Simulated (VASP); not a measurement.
# NdN (Fm-3m) in VASP: a series of runs

One crystal, NdN, is run at these levels: PBE, RPBE; tasks: single point.

Everything below comes from runs of VASP 6.6.1. Logs are shortened: lines on timing, memory, paths and dates and some standing lists are left out, and cuts for length are marked.

### 1 The structure

The structure is cubic, space group Fm-3m (No. 225). The conventional cell has a = 5.132 Å, b = 5.132 Å, c = 5.132 Å, α = 90.00°, β = 90.00°, γ = 90.00°. Nd (site symmetry m-3m) has 6 N at 2.57 Å as nearest neighbours. Around N (site symmetry m-3m) lie 6 Nd at 2.57 Å.

### 2 Single point, PBE, collinear spin, ferromagnetic start

File INCAR:

```
ALGO = Normal
EDIFF = 1E-6
ENCUT = 520
GGA = PE
ISIF = 2
ISMEAR = -1
ISPIN = 2
LASPH = T
LCHARG = F
LMAXMIX = 6
LORBIT = 11
LREAL = F
LWAVE = F
MAGMOM = 4.5 0
NELM = 100
PREC = Accurate
SIGMA = 0.05
```

File KPOINTS:

```
k-points
0
Gamma
  9 9 9
```

File POSCAR:

```
NdN
1.0
    0.0000000000      2.5660000000      2.5660000000
    2.5660000000      0.0000000000      2.5660000000
    2.5660000000      2.5660000000      0.0000000000
Nd N
1 1
Direct
    0.5000000000      0.5000000000      0.5000000000
    0.0000000000      0.0000000000      0.0000000000
```

Potentials or basis: VASP PAW PBE potentials, release 64 (Nd, N).

Started as:

```
$ cat potpaw_PBE.64/Nd/POTCAR potpaw_PBE.64/N/POTCAR > POTCAR
$ mpirun -np 1 vasp_std > vasp.out
```

OUTCAR:

```text
EDIFF = 1E-6
   ENCUT = 520
   GGA = PE
   ISIF = 2
   ISMEAR = -1
   ISPIN = 2
   LASPH = T
   LORBIT = 11
   LREAL = F
   NELM = 100
   PREC = Accurate

 ion  position               nearest neighbor table
   1  0.500  0.500  0.500-   2 2.57   2 2.57   2 2.57   2 2.57   2 2.57   2 2.57
   2  0.000  0.000  0.000-   1 2.57   1 2.57   1 2.57   1 2.57   1 2.57   1 2.57

  LATTYP: Found a face centered cubic cell.
 ALAT       =     5.1320000000

  Lattice vectors:

 A1 = (   0.0000000000,   2.5660000000,   2.5660000000)
 A2 = (   2.5660000000,   0.0000000000,   2.5660000000)
 A3 = (   2.5660000000,   2.5660000000,   0.0000000000)

Analysis of symmetry for initial positions (statically):
=====================================================================
 Subroutine PRICEL returns:
 Original cell was already a primitive cell.

 Routine SETGRP: Setting up the symmetry group for a
 face centered cubic supercell.

 Subroutine GETGRP returns: Found 48 space group operations
 (whereof 48 operations were pure point group operations)
 out of a pool of 48 trial point group operations.

The static configuration has the point symmetry O_h .

Analysis of symmetry for dynamics (positions and initial velocities):
=====================================================================
 Subroutine PRICEL returns:
 Original cell was already a primitive cell.

 Routine SETGRP: Setting up the symmetry group for a
 face centered cubic supercell.

 Subroutine GETGRP returns: Found 48 space group operations
 (whereof 48 operations were pure point group operations)
 out of a pool of 48 trial point group operations.

The dynamic configuration has the point symmetry O_h .

Analysis of structural, dynamic, and magnetic symmetry:
=====================================================================
 Subroutine PRICEL returns:
 Original cell was already a primitive cell.

 Routine SETGRP: Setting up the symmetry group for a
 face centered cubic supercell.

 Subroutine GETGRP returns: Found 48 space group operations
 (whereof 48 operations were pure point group operations)
 out of a pool of 48 trial point group operations.

The overall configuration has the point symmetry O_h .

 Subroutine INISYM returns: Found 48 space group operations
 (whereof 48 operations are pure point group operations),
 and found     1 'primitive' translations

----------------------------------------------------------------------------------------

                                     Primitive cell

  volume of cell :      33.7909

  direct lattice vectors                    reciprocal lattice vectors
     0.000000000  2.566000000  2.566000000    -0.194855807  0.194855807  0.194855807
     2.566000000  0.000000000  2.566000000     0.194855807 -0.194855807  0.194855807
     2.566000000  2.566000000  0.000000000     0.194855807  0.194855807 -0.194855807

  length of vectors
     3.628872001  3.628872001  3.628872001     0.337500157  0.337500157  0.337500157

  position of ions in fractional coordinates (direct lattice)
     0.500000000  0.500000000  0.500000000
     0.000000000  0.000000000  0.000000000

  ion indices of the primitive-cell ions
   primitive index   ion index
                 1           1
                 2           2

----------------------------------------------------------------------------------------

 KPOINTS: k-points

Automatic generation of k-mesh.
 Grid dimensions read from file:
 generate k-points for:    9    9    9

 Generating k-lattice:

  Cartesian coordinates                     Fractional coordinates (reciprocal lattice)
    -0.021650645  0.021650645  0.021650645     0.111111111  0.000000000  0.000000000
     0.021650645 -0.021650645  0.021650645     0.000000000  0.111111111  0.000000000
     0.021650645  0.021650645 -0.021650645     0.000000000  0.000000000  0.111111111

  Length of vectors
     0.037500017  0.037500017  0.037500017

  Shift w.r.t. Gamma in fractional coordinates (k-lattice)
     0.000000000  0.000000000  0.000000000

 Subroutine IBZKPT returns following result:
 ===========================================

 Found     35 irreducible k-points:

[... 37 lines left out ...]
   ISTART =      0    job   : 0-new  1-cont  2-samecut
   ICHARG =      2    charge: 1-file 2-atom 10-const
   ISPIN  =      2    spin polarized calculation?
   LNONCOLLINEAR =      F non collinear calculations
   LSORBIT =      F    spin-orbit coupling
   LASPH  =      T    aspherical Exc in radial PAW
   ENCUT  =  520.0 eV  38.22 Ry    6.18 a.u.   6.75  6.75  6.75*2*pi/ulx,y,z
   NELM   =    100;   NELMIN=  2; NELMDL= -5     # of ELM steps
   EDIFF  = 0.1E-05   stopping-criterion for ELM
   LREAL  =      F    real-space projection
   EDIFFG = 0.1E-04   stopping-criterion for IOM
   NSW    =      0    number of steps for IOM
   IBRION =     -1    ionic relax: 0-MD 1-quasi-New 2-CG
   NFREE  =      0    steps in history (QN), initial steepest desc. (CG)
   ISIF   =      2    stress and relaxation
   ISYM   =      2    0-nonsym 1-usesym 2-fastsym
   POTIM  = 0.5000    time-step for ionic-motion
   TEBEG  =    0.0;   TEEND  =   0.0 temperature during run
   PSTRESS=    0.0 pullay stress
   NELECT =      19.0000    total number of electrons
   NUPDOWN=      -1.0000    fix difference up-down
   EMIN   =  10.00;   EMAX   =-10.00  energy-range for DOS
   EFERMI =   0.00;   METHOD = LEGACY
   ISMEAR =    -1;   SIGMA  =   0.05  broadening in eV -4-tet -1-fermi 0-gaus
   EFERMI_NEDOS =   21; number of points for ismear=-14 and -15
   IALGO  =     38    algorithm
   IMIX   =      4    mixing-type and parameters
     AMIX     =   0.40;   BMIX     =  1.00
     AMIX_MAG =   1.60;   BMIX_MAG =  1.00
  volume/ion in A,a.u.               =      16.90       114.02
  Fermi-wavevector in a.u.,A,eV,Ry     =   1.351220  2.553435 24.841454  1.825795
  Thomas-Fermi vector in A             =   2.478660
   LORBIT       =     11    0 simple, 1 ext, 2 COOP (PROOUT), +10 PAW based schemes
   GGA     = PE    functional components
   LHFCALC =     F    Hartree Fock is set to
   AEXX    =    0.0000 exact exchange contribution
   IVDW    =     0    specifies the selected vdW correction
   LEPSILON=     F    determine dielectric tensor
   LRPA    =     F    only Hartree local field effects (RPA)
 spin polarized calculation
  energy-cutoff  :      520.00
  volume of cell :       33.79
 maximum number of plane-waves:       941
   NGX = 13   NGY = 13   NGZ = 13

 number of electron      18.9999994 magnetization       2.9903733

 Free energy of the ion-electron system (eV)
  ---------------------------------------------------
  ext. energy  EPLUGINS =         0.00000000
  ---------------------------------------------------
  free energy    TOTEN  =       -17.58992340 eV

  energy without entropy =      -17.57952908  energy(sigma->0) =      -17.58472624

 E-fermi :   5.5379     XC(G=0): -11.2149

 val. band max:        5.5213976738   @ k =   0.4444   0.4444   0.0000
 cond. band min:       5.5947558413   @ k =   0.4444   0.3333   0.0000
 fundamental gap:      0.0733581675
 Fermi energy:         5.5378980009

 spin component 1

 k-point     1 :       0.0000    0.0000    0.0000
  band No.  band energies     occupation
      1     -31.2469      1.00000
      2     -11.7930      1.00000
      3     -11.7930      1.00000
      4     -11.7930      1.00000
      5      -7.1924      1.00000
      6       4.1685      1.00000
      7       4.1685      1.00000
      8       4.1687      1.00000
      9       5.2949      0.99230
     10       5.2949      0.99230
     11       5.2951      0.99227
     12       5.9632      0.00020
     13       7.2213      0.00000
     14       7.2213      0.00000
[... 403 lines left out ...]
      4     -12.2484      1.00000
      5      -7.0720      1.00000
      6       4.2250      1.00000
      7       4.2250      1.00000
      8       4.4236      1.00000
      9       5.0218      0.99997
     10       5.0513      0.99994
     11       5.4647      0.81202
     12       5.4647      0.81202
     13       5.9663      0.00019
     14       6.4363      0.00000
     15       6.7355      0.00000

 [... further k-points ...]

 spin component 2

 k-point     1 :       0.0000    0.0000    0.0000
  band No.  band energies     occupation
      1     -29.9044      1.00000
      2     -10.7656      1.00000
      3     -10.7656      1.00000
      4     -10.7656      1.00000
      5      -7.3269      1.00000
      6       4.3732      1.00000
      7       4.3732      1.00000
      8       4.3732      1.00000
      9       7.0097      0.00000
     10       8.2834      0.00000
     11       8.2834      0.00000
     12       8.2880      0.00000
     13       8.3904      0.00000
     14       8.3904      0.00000
[... 403 lines left out ...]
      4     -11.2601      1.00000
      5      -7.2576      1.00000
      6       4.4796      1.00000
      7       4.6060      1.00000
      8       4.6060      1.00000
      9       5.5214      0.58176
     10       7.3667      0.00000
     11       7.5611      0.00000
     12       7.6914      0.00000
     13       7.6914      0.00000
     14       8.0434      0.00000
     15       8.5134      0.00000

 [... further k-points ...]

------------------------ aborting loop because EDIFF is reached ----------------------------------------

  FORCE on cell =-STRESS in cart. coord.  units (eV):
  Direction    XX          YY          ZZ          XY          YZ          ZX
  --------------------------------------------------------------------------------------
  -------------------------------------------------------------------------------------
  Total       -0.5240329     -0.5240329     -0.5240329      0.0000000     -0.0000000     -0.0000000
  in kB      -24.8467266    -24.8467266    -24.8467266      0.0000000     -0.0000000     -0.0000000
  external PRESSURE =     -24.8467266 kB  Pullay stress =       0.0000000 kB

 VOLUME and BASIS-vectors are now :
 -----------------------------------------------------------------------------
  energy-cutoff  :      520.00
  volume of cell :       33.79
      direct lattice vectors                 reciprocal lattice vectors
     0.000000000  2.566000000  2.566000000    -0.194855807  0.194855807  0.194855807
     2.566000000  0.000000000  2.566000000     0.194855807 -0.194855807  0.194855807
     2.566000000  2.566000000  0.000000000     0.194855807  0.194855807 -0.194855807

 POSITION                                       TOTAL-FORCE (eV/Angst)
 -----------------------------------------------------------------------------------
      2.56600      2.56600      2.56600         0.000000     -0.000000      0.000000
      0.00000      0.00000      0.00000        -0.000000      0.000000     -0.000000
 -----------------------------------------------------------------------------------
    total drift:                                0.000000      0.000000      0.000000

  FREE ENERGIE OF THE ION-ELECTRON SYSTEM (eV)
  ---------------------------------------------------
  free  energy   TOTEN  =       -17.5899234033 eV

  energy  without entropy=      -17.5795290789  energy(sigma->0) =      -17.58472624

 total charge

# of ion       s       p       d       f       tot
--------------------------------------------------
    1        1.986   5.431   0.542   3.095  11.054
    2        1.258   2.347   0.000   0.000   3.605
--------------------------------------------------
tot          3.244   7.778   0.542   3.095  14.659

 magnetization (x)

# of ion       s       p       d       f       tot
--------------------------------------------------
    1       -0.013  -0.114   0.067   2.896   2.835
    2       -0.008  -0.123   0.000   0.000  -0.131
--------------------------------------------------
tot         -0.021  -0.237   0.067   2.896   2.704
```

It took 79 s on 1 thread of Intel Xeon Platinum 8488C (Sapphire Rapids), shared host; peak memory 0.2 GiB.

What came out:

| Property | Result |
| --- | --- |
| Free energy | -17.5899 eV |
| Pressure | -2.5 GPa |
| Band gap on the k mesh | none (metal or under the smearing width) |
| Net moment | 2.99 μB per cell |
| Site moments | Nd +2.83; N -0.13 μB |
| Valence electrons inside the program's atomic spheres | Nd 11.05; N 3.60 |

Caveat: the magnetic or orbital state may not be the lowest; spin-orbit coupling is left out, which moves the levels of the heavy elements; without U or exact exchange the f levels are misplaced, which can shift volumes. With open d or f shells a metallic result of PBE can be an artefact of self-interaction; +U or a hybrid may open a gap.

(Part 1 of 2 ends here.)
